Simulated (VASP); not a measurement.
The system is CeZn2Ni.

```
Ce Zn Ni
1.0
     3.86439    0.00000    0.00000
     0.00000    3.86439    0.00000
     0.00000    0.00000    4.91927
Ce Zn Ni
1 2 1
Cartesian
  0.0000 0.0000 0.0000
  0.0000 1.9322 2.4596
  1.9322 0.0000 2.4596
  1.9322 1.9322 0.0000
```

The cell comes from a database or a generator and needn't be the stable form of this composition.

```yaml
Program: VASP 6.6.1
Task: single point
Functional: PBE
Potentials_or_basis: VASP PAW PBE potentials, release 64 (Ce, Zn, Ni)
Cutoff: 520 eV
k_mesh: 7 × 7 × 6
Occupations: fermi-dirac, width 0.05 eV
Spin: collinear spin, ferromagnetic start
Starting_moments: "[1.0, 0.0, 0.0, 1.0] μB"
```

On this cell: pressure 0.6 GPa; largest force under 0.003 eV/Å; net moment 0.00 μB per cell; band gap on the k mesh none (metal or under the smearing width).

The same run follows on a disturbed copy (atoms moved at random, drawn with an rms of 0.05 Å):

```xyz
4
Lattice="3.8644 0.0000 0.0000 0.0000 3.8644 0.0000 0.0000 0.0000 4.9193" Properties=species:S:1:pos:R:3 pbc="T T T"
Ce   -0.0152    0.0132    0.0286
Zn   -0.0082    1.9721    2.4527
Zn    1.9265    0.0245    2.4750
Ni    1.9726    1.9728    0.0186
```

Question: What does the disturbed cell give?

Answer: The energy (extrapolated to zero smearing) moves by +2.1 meV/atom; pressure 0.6 GPa; largest force 0.290 eV/Å; net moment 0.00 μB per cell; band gap on the k mesh none (metal or under the smearing width).

Forces on the atoms (eV/Å):
```
Ce   0.186  0.129 -0.182
Zn  -0.022 -0.078  0.111
Zn  -0.021  0.023  0.052
Ni  -0.144 -0.074  0.019
```

Caveats: the magnetic or orbital state may not be the lowest; spin-orbit coupling is left out, which moves the levels of the heavy elements; without U or exact exchange the f levels are misplaced, which can close gaps and shift moments and volumes.

Time and hardware: of two timed runs behind this (PBE single point; inputs of 4 atoms), the shorter took 6.2 min of wall time and the longer 24 min, on one MPI rank of Intel Xeon 6975P-C (Granite Rapids). Launch command: `mpirun -np 1 vasp_std > vasp.out`. The hosts were shared with other jobs, which can slow a run.
